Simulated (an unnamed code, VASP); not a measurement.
## AlCo: VASP beside the unnamed code

Wanted: the spread between two codes on one cell, functional and k mesh. The cell is taken from a series of runs on this material, whose earlier steps may have relaxed, scaled, displaced or heated it; both programs get it as it stands.

Method: plane waves, with VASP 6.6.1 beside it; PBEsol, in the unnamed code.

## 1. The structure

The structure is orthorhombic, space group Cmmm (No. 65). The conventional cell has a = 3.911 Å, b = 3.991 Å, c = 2.852 Å, α = 90.00°, β = 90.00°, γ = 90.00°. Nearest to Al lie 8 Co at 2.42 to 2.45 Å. Co has 8 Al at 2.42 to 2.45 Å nearest. Farther neighbours are not listed.

Structure file:

```
Al Co
1.0
     2.79389   -0.02812    0.00000
    -0.02812    2.79389    0.00000
     0.00000    0.00000    2.85227
Al Co
1 1
Cartesian
  0.0000 0.0000 0.0000
  1.3829 1.3829 1.4261
```

## 2. VASP: zone-centre phonons, PBEsol

Second derivatives magnify differences that forces hide, and they need a tight electronic threshold.

Lines of VASP's logs that name or quote its potential files are left out.

INCAR

```
SYSTEM = AlCo
PREC = Accurate
ENCUT = 600
EDIFF = 1E-08
NELM = 120
ISMEAR = 1
SIGMA = 0.2
LREAL = .FALSE.
ALGO = Normal
GGA = PS
NBANDS = 12
LASPH = .TRUE.
LORBIT = 11
LWAVE = .FALSE.
LCHARG = .FALSE.
ISIF = 2
IBRION = 8
GGA_COMPAT = .FALSE.
KPAR = 2
```

POSCAR

```
AlCo
1.0
    2.7938895440     -0.0281247951      0.0000000000
   -0.0281247951      2.7938895440      0.0000000000
    0.0000000000      0.0000000000      2.8522697979
Al Co
1 1
Direct
    0.0000000000      0.0000000000      0.0000000000
    0.5000000000      0.5000000000      0.5000000000
```

KPOINTS

```
Automatic mesh
0
Gamma
16 16 16
0 0 0
```

The projector-augmented-wave data sets are Al and Co (PBE family, release 64).

The run is started by

```
$ mpirun -np 2 vasp_std
```

Numbers of over 12 decimals in the logs are rounded to 6 here.

The log of the run:

```text
[banner, memory and clock lines left out]
running    2 mpi-ranks, on    1 nodes
 distrk:  each k-point on    1 cores,    2 groups
 distr:  one band on    1 cores,    1 groups

 POSCAR found type information on POSCAR AlCo
 POSCAR found :  2 types and       2 ions
|                                                                             |
|               ----> ADVICE to this user running VASP <----                  |
|                                                                             |
|     You enforced a specific xc type in the INCAR file but a different       |
|     [... a line on the potential file left out ...]
|     I HOPE YOU KNOW WHAT YOU ARE DOING!                                     |
|                                                                             |

 LDA part: xc-table for (Slater+PW92), standard interpolation
 POSCAR, INCAR and KPOINTS ok, starting setup
 FFT: planning ... GRIDC
 FFT: planning ... GRID_SOFT
 FFT: planning ... GRID
 WAVECAR not read
 entering main loop
       N       E                     dE             d eps       ncg     rms          rms(c)
DAV:   1     0.393307497205E+02    0.39331E+02   -0.58490E+03 15884   0.119E+03
DAV:   2    -0.132439030814E+02   -0.52575E+02   -0.48494E+02 16180   0.192E+02
DAV:   3    -0.149679359731E+02   -0.17240E+01   -0.17089E+01 19020   0.410E+01
DAV:   4    -0.149946994873E+02   -0.26764E-01   -0.26753E-01 17824   0.459E+00
DAV:   5    -0.149955977895E+02   -0.89830E-03   -0.89827E-03 19136   0.931E-01    0.136E+01
DAV:   6    -0.177759176962E+02   -0.27803E+01   -0.66923E+01 17620   0.112E+02    0.178E+01
DAV:   7    -0.131195703809E+02    0.46563E+01   -0.31020E+01 17712   0.714E+01    0.196E+00
DAV:   8    -0.130864718049E+02    0.33099E-01   -0.20703E-01 17252   0.370E+00    0.117E+00
DAV:   9    -0.130718999023E+02    0.14572E-01   -0.23096E-02 21156   0.192E+00    0.314E-01
DAV:  10    -0.130713915039E+02    0.50840E-03   -0.46124E-04 18208   0.182E-01    0.147E-01
DAV:  11    -0.130713683776E+02    0.23126E-04   -0.24748E-05 19660   0.459E-02    0.886E-03
DAV:  12    -0.130713676133E+02    0.76423E-06   -0.22618E-06 20844   0.159E-02    0.542E-03
DAV:  13    -0.130713675693E+02    0.44071E-07   -0.13092E-07 21012   0.350E-03    0.138E-03
DAV:  14    -0.130713676021E+02   -0.32800E-07   -0.56697E-09 11052   0.614E-04    0.416E-04
DAV:  15    -0.130713676070E+02   -0.48884E-08   -0.95401E-10  9080   0.391E-04
   1 F= -.13071368E+02 E0= -.13071653E+02  d E =0.855021E-03
 Linear response reoptimize wavefunctions to high precision
DAV:   1    -0.130713676114E+02   -0.44381E-08   -0.20463E-10 10312   0.121E-04
DAV:   2    -0.130713676114E+02    0.38654E-11   -0.30976E-11  8872   0.579E-05
 Linear response DOF=           4
 Linear response progress:
  Degree of freedom:   1/  4
       N       E                     dE             d eps       ncg     rms          rms(c)
RMM:   1    -0.596607444600E-02   -0.59661E-02    0.67637E-04 62918   0.624E-01
RMM:   2    -0.564543967939E-02    0.32063E-03   -0.13677E-04 42435   0.223E-01    0.593E-02
RMM:   3    -0.563579682903E-02    0.96429E-05   -0.10852E-04 45698   0.811E-02    0.294E-02
RMM:   4    -0.571471658290E-02   -0.78920E-04   -0.42567E-05 45655   0.485E-02    0.586E-03
RMM:   5    -0.572198656988E-02   -0.72700E-05   -0.26447E-06 46895   0.121E-02    0.225E-03
RMM:   6    -0.572403221770E-02   -0.20456E-05   -0.10231E-07 47673   0.266E-03    0.660E-04
RMM:   7    -0.572393159534E-02    0.10062E-06   -0.15313E-08 46304   0.105E-03    0.594E-04
RMM:   8    -0.572385745966E-02    0.74136E-07   -0.35275E-09 46738   0.467E-04    0.322E-04
RMM:   9    -0.572413459065E-02   -0.27713E-06   -0.46491E-10 50581   0.146E-04    0.227E-05
RMM:  10    -0.572412182143E-02    0.12769E-07   -0.42953E-10 50938   0.462E-05    0.358E-05
RMM:  11    -0.572414118942E-02   -0.19368E-07   -0.97230E-11 50952   0.163E-05    0.574E-06
RMM:  12    -0.572414098743E-02    0.20199E-09   -0.92918E-11 49178   0.721E-06    0.881E-07
 first order change of Fermi-energy   0.96009E-05
 force on displaced ion       1 direction 1 :  -8.167  -0.687   0.000
 Linear response progress:
  Degree of freedom:   2/  4
       N       E                     dE             d eps       ncg     rms          rms(c)
RMM:   1    -0.633061092345E-02   -0.63306E-02    0.25332E-03 35247   0.661E-01
RMM:   2    -0.601901216592E-02    0.31160E-03   -0.10279E-04 23623   0.236E-01    0.632E-02
RMM:   3    -0.600147854907E-02    0.17534E-04   -0.13356E-04 25531   0.890E-02    0.306E-02
RMM:   4    -0.608431789558E-02   -0.82839E-04   -0.49865E-05 25517   0.522E-02    0.615E-03
RMM:   5    -0.609154454718E-02   -0.72267E-05   -0.32051E-06 26101   0.132E-02    0.239E-03
RMM:   6    -0.609331945190E-02   -0.17749E-05   -0.22773E-07 23896   0.479E-03    0.155E-03
RMM:   7    -0.609357604341E-02   -0.25659E-06   -0.39981E-08 23652   0.268E-03    0.627E-04
RMM:   8    -0.609341881256E-02    0.15723E-06   -0.12568E-08 27954   0.747E-04    0.329E-04
RMM:   9    -0.609375874056E-02   -0.33993E-06   -0.16041E-09 27695   0.189E-04    0.118E-05
RMM:  10    -0.609372443826E-02    0.34302E-07   -0.25236E-10 28384   0.581E-05    0.231E-05
RMM:  11    -0.609374036174E-02   -0.15923E-07    0.10485E-11 27942   0.201E-05    0.625E-06
RMM:  12    -0.609373884809E-02    0.15136E-08   -0.21332E-11 27956   0.889E-06    0.981E-07
 first order change of Fermi-energy  -0.56692E-04
 force on displaced ion       1 direction 3 :   0.000   0.000  -8.265
 Linear response progress:
  Degree of freedom:   3/  4
       N       E                     dE             d eps       ncg     rms          rms(c)
RMM:   1    -0.167479718421E+00   -0.16748E+00   -0.10386E-01 41826   0.260E+00
RMM:   2    -0.167282154990E+00    0.19756E-03   -0.26848E-03 42328   0.538E-01    0.169E-01
RMM:   3    -0.167184355176E+00    0.97800E-04   -0.17674E-04 44417   0.112E-01    0.101E-01
RMM:   4    -0.167538444717E+00   -0.35409E-03   -0.23581E-04 47159   0.117E-01    0.744E-03
RMM:   5    -0.167507676758E+00    0.30768E-04   -0.55203E-06 48855   0.246E-02    0.551E-03
RMM:   6    -0.167491767400E+00    0.15909E-04   -0.31883E-07 44206   0.661E-03    0.425E-03
RMM:   7    -0.167454732513E+00    0.37035E-04   -0.13708E-07 40731   0.517E-03    0.284E-04
RMM:   8    -0.167450916982E+00    0.38155E-05   -0.31032E-08 50819   0.159E-03    0.270E-04
RMM:   9    -0.167452630951E+00   -0.17140E-05   -0.45358E-09 50081   0.492E-04    0.466E-05
RMM:  10    -0.167452847874E+00   -0.21692E-06   -0.12340E-09 52782   0.154E-04    0.227E-05
RMM:  11    -0.167452841102E+00    0.67715E-08   -0.11670E-09 52022   0.566E-05    0.422E-06
 first order change of Fermi-energy   0.93500E-03
 force on displaced ion       2 direction 1 :  -8.166  -0.689   0.000
 Linear response progress:
  Degree of freedom:   4/  4
       N       E                     dE             d eps       ncg     rms          rms(c)
RMM:   1    -0.168410098398E+00   -0.16841E+00   -0.10560E-01 23529   0.259E+00
RMM:   2    -0.167990749418E+00    0.41935E-03   -0.26642E-03 23663   0.540E-01    0.168E-01
RMM:   3    -0.167936909337E+00    0.53840E-04   -0.17834E-04 24843   0.111E-01    0.100E-01
RMM:   4    -0.168330801436E+00   -0.39389E-03   -0.21377E-04 26458   0.111E-01    0.776E-03
RMM:   5    -0.168300304768E+00    0.30497E-04   -0.57251E-06 27097   0.255E-02    0.651E-03
RMM:   6    -0.168287882275E+00    0.12422E-04   -0.63139E-07 23874   0.967E-03    0.404E-03
RMM:   7    -0.168248979375E+00    0.38903E-04   -0.16258E-07 26904   0.407E-03    0.195E-04
RMM:   8    -0.168246857630E+00    0.21217E-05   -0.72415E-09 28504   0.737E-04    0.763E-05
RMM:   9    -0.168246611731E+00    0.24590E-06   -0.17684E-09 28525   0.185E-04    0.241E-05
RMM:  10    -0.168246560905E+00    0.50826E-07   -0.50954E-10 29371   0.751E-05    0.816E-06
RMM:  11    -0.168246611935E+00   -0.51031E-07   -0.83431E-10 28559   0.333E-05    0.235E-06
RMM:  12    -0.168246596919E+00    0.15017E-07   -0.81208E-10 29367   0.197E-05    0.849E-07
RMM:  13    -0.168246595671E+00    0.12474E-08   -0.82281E-10 25029   0.167E-05    0.158E-07
 first order change of Fermi-energy   0.36371E-02
 force on displaced ion       2 direction 3 :   0.000   0.000  -8.270
 Linear response finished
```

From OUTCAR (step 2):

```text
ion  position               nearest neighbor table
   1  0.000  0.000  0.000-   2 2.42   2 2.42   2 2.42   2 2.42   2 2.45   2 2.45   2 2.45   2 2.45

  LATTYP: Found a base centered orthorhombic cell.
 ALAT       =     3.9113820182
 B/A-ratio  =     1.0203378072
 C/A-ratio  =     0.7292230175

 Subroutine GETGRP returns: Found  8 space group operations
 (whereof  8 operations were pure point group operations)

The static configuration has the point symmetry D_2h.

 Found    657 irreducible k-points:

   k-points           NKPTS =    657   k-points in BZ     NKDIM =    657   number of bands    NBANDS=     12

   dimension x,y,z NGX =    24 NGY =   24 NGZ =   24
   dimension x,y,z NGXF=    48 NGYF=   48 NGZF=   48

   ENCUT  =  600.0 eV  44.10 Ry    6.64 a.u.   5.58  5.58  5.70*2*pi/ulx,y,z

   NELECT =      12.0000    total number of electrons

 k-points in reciprocal lattice and weights: Automatic mesh
   0.00000000  0.00000000  0.00000000       0.000
   0.06250000  0.00000000  0.00000000       0.001
   0.12500000  0.00000000  0.00000000       0.001
   0.18750000  0.00000000  0.00000000       0.001
   0.25000000  0.00000000  0.00000000       0.001
   0.31250000  0.00000000  0.00000000       0.001
   0.37500000  0.00000000  0.00000000       0.001
   0.43750000  0.00000000  0.00000000       0.001
   0.50000000  0.00000000  0.00000000       0.000
[...]
-0.43750000  0.43750000  0.50000000       0.000
   0.50000000  0.50000000  0.50000000       0.000

 average (electrostatic) potential at core
       1 -68.3550       2 -77.1440

  Total        0.4392033      0.4392033      0.0132549      0.4278144      0.0000000      0.0000000
  in kB       31.6090294     31.6090294      0.9539425     30.7893802      0.0000000      0.0000000
  external PRESSURE =      21.3906671 kB  Pullay stress =       0.0000000 kB

  energy-cutoff  :      600.00
  volume of cell :       22.26
      direct lattice vectors                 reciprocal lattice vectors
     2.793889544 -0.028124795  0.000000000     0.357960231  0.003603420  0.000000000
    -0.028124795  2.793889544  0.000000000     0.003603420  0.357960231  0.000000000
     0.000000000  0.000000000  2.852269798     0.000000000  0.000000000  0.350597970

 POSITION                                       TOTAL-FORCE (eV/Angst)
 -----------------------------------------------------------------------------------
      0.00000      0.00000      0.00000        -0.000000      0.000000      0.000000
      1.38288      1.38288      1.42613         0.000000      0.000000      0.000000
 -----------------------------------------------------------------------------------
    total drift:                                0.000000      0.000000     -0.000000

 Eigenvectors and eigenvalues of the dynamical matrix
 ----------------------------------------------------

   1 f  =   10.812978 THz    67.939945 2PiTHz  360.682126 cm-1    44.718864 meV
             X         Y         Z           dx          dy          dz
      0.000000  0.000000  0.000000     0.585632    0.585632    0.000000
      1.382882  1.382882  1.426135    -0.396277   -0.396277    0.000000

   2 f  =   10.448126 THz    65.647509 2PiTHz  348.511956 cm-1    43.209956 meV
             X         Y         Z           dx          dy          dz
      0.000000  0.000000  0.000000     0.000000    0.000000    0.828138
      1.382882  1.382882  1.426135     0.000000    0.000000   -0.560524

   3 f  =    9.937980 THz    62.442171 2PiTHz  331.495335 cm-1    41.100165 meV
             X         Y         Z           dx          dy          dz
      0.000000  0.000000  0.000000    -0.585670    0.585670    0.000000
      1.382882  1.382882  1.426135     0.396220   -0.396220    0.000000

   4 f/i=    0.000274 THz     0.001724 2PiTHz    0.009154 cm-1     0.001135 meV
             X         Y         Z           dx          dy          dz
      0.000000  0.000000  0.000000     0.396277    0.396277    0.000000
      1.382882  1.382882  1.426135     0.585632    0.585632    0.000000

   5 f/i=    0.000707 THz     0.004440 2PiTHz    0.023570 cm-1     0.002922 meV
             X         Y         Z           dx          dy          dz
      0.000000  0.000000  0.000000     0.396220   -0.396220    0.000000
      1.382882  1.382882  1.426135     0.585670   -0.585670    0.000000

   6 f/i=    0.001580 THz     0.009925 2PiTHz    0.052692 cm-1     0.006533 meV
             X         Y         Z           dx          dy          dz
      0.000000  0.000000  0.000000     0.000000    0.000000   -0.560524
      1.382882  1.382882  1.426135     0.000000    0.000000   -0.828138

 ELASTIC MODULI CONTR FROM IONIC RELAXATION (kBar)
 Direction    XX          YY          ZZ          XY          YZ          ZX
 --------------------------------------------------------------------------------
 XX           0.0000      0.0000      0.0000      0.0000      0.0000      0.0000
 YY           0.0000      0.0000      0.0000      0.0000      0.0000      0.0000
 ZZ           0.0000      0.0000      0.0000      0.0000      0.0000      0.0000
 XY           0.0000      0.0000      0.0000      0.0000      0.0000      0.0000
 YZ           0.0000      0.0000      0.0000      0.0000      0.0000      0.0000
 ZX           0.0000      0.0000      0.0000      0.0000      0.0000      0.0000
 --------------------------------------------------------------------------------
```

This run has no spin polarisation, so a moment on Co, if there is one, isn't seen.

(Part 1 of 2 ends here.)

[Lines on the potential files, build, host, timing and source positions are cut from VASP's logs without a mark.]

[Logs are printed without paths, hosts, clocks, repeated set-up lines and the standing remarks that a program may print on its own settings, such as how far it seeks lower states.]

[Hosts, paths, dates, database ids (printed as entryN), source tags and the programs' standing remarks are cut or masked in the printed files.]

[VASP runs that did not converge can be left out without a line of their own.]
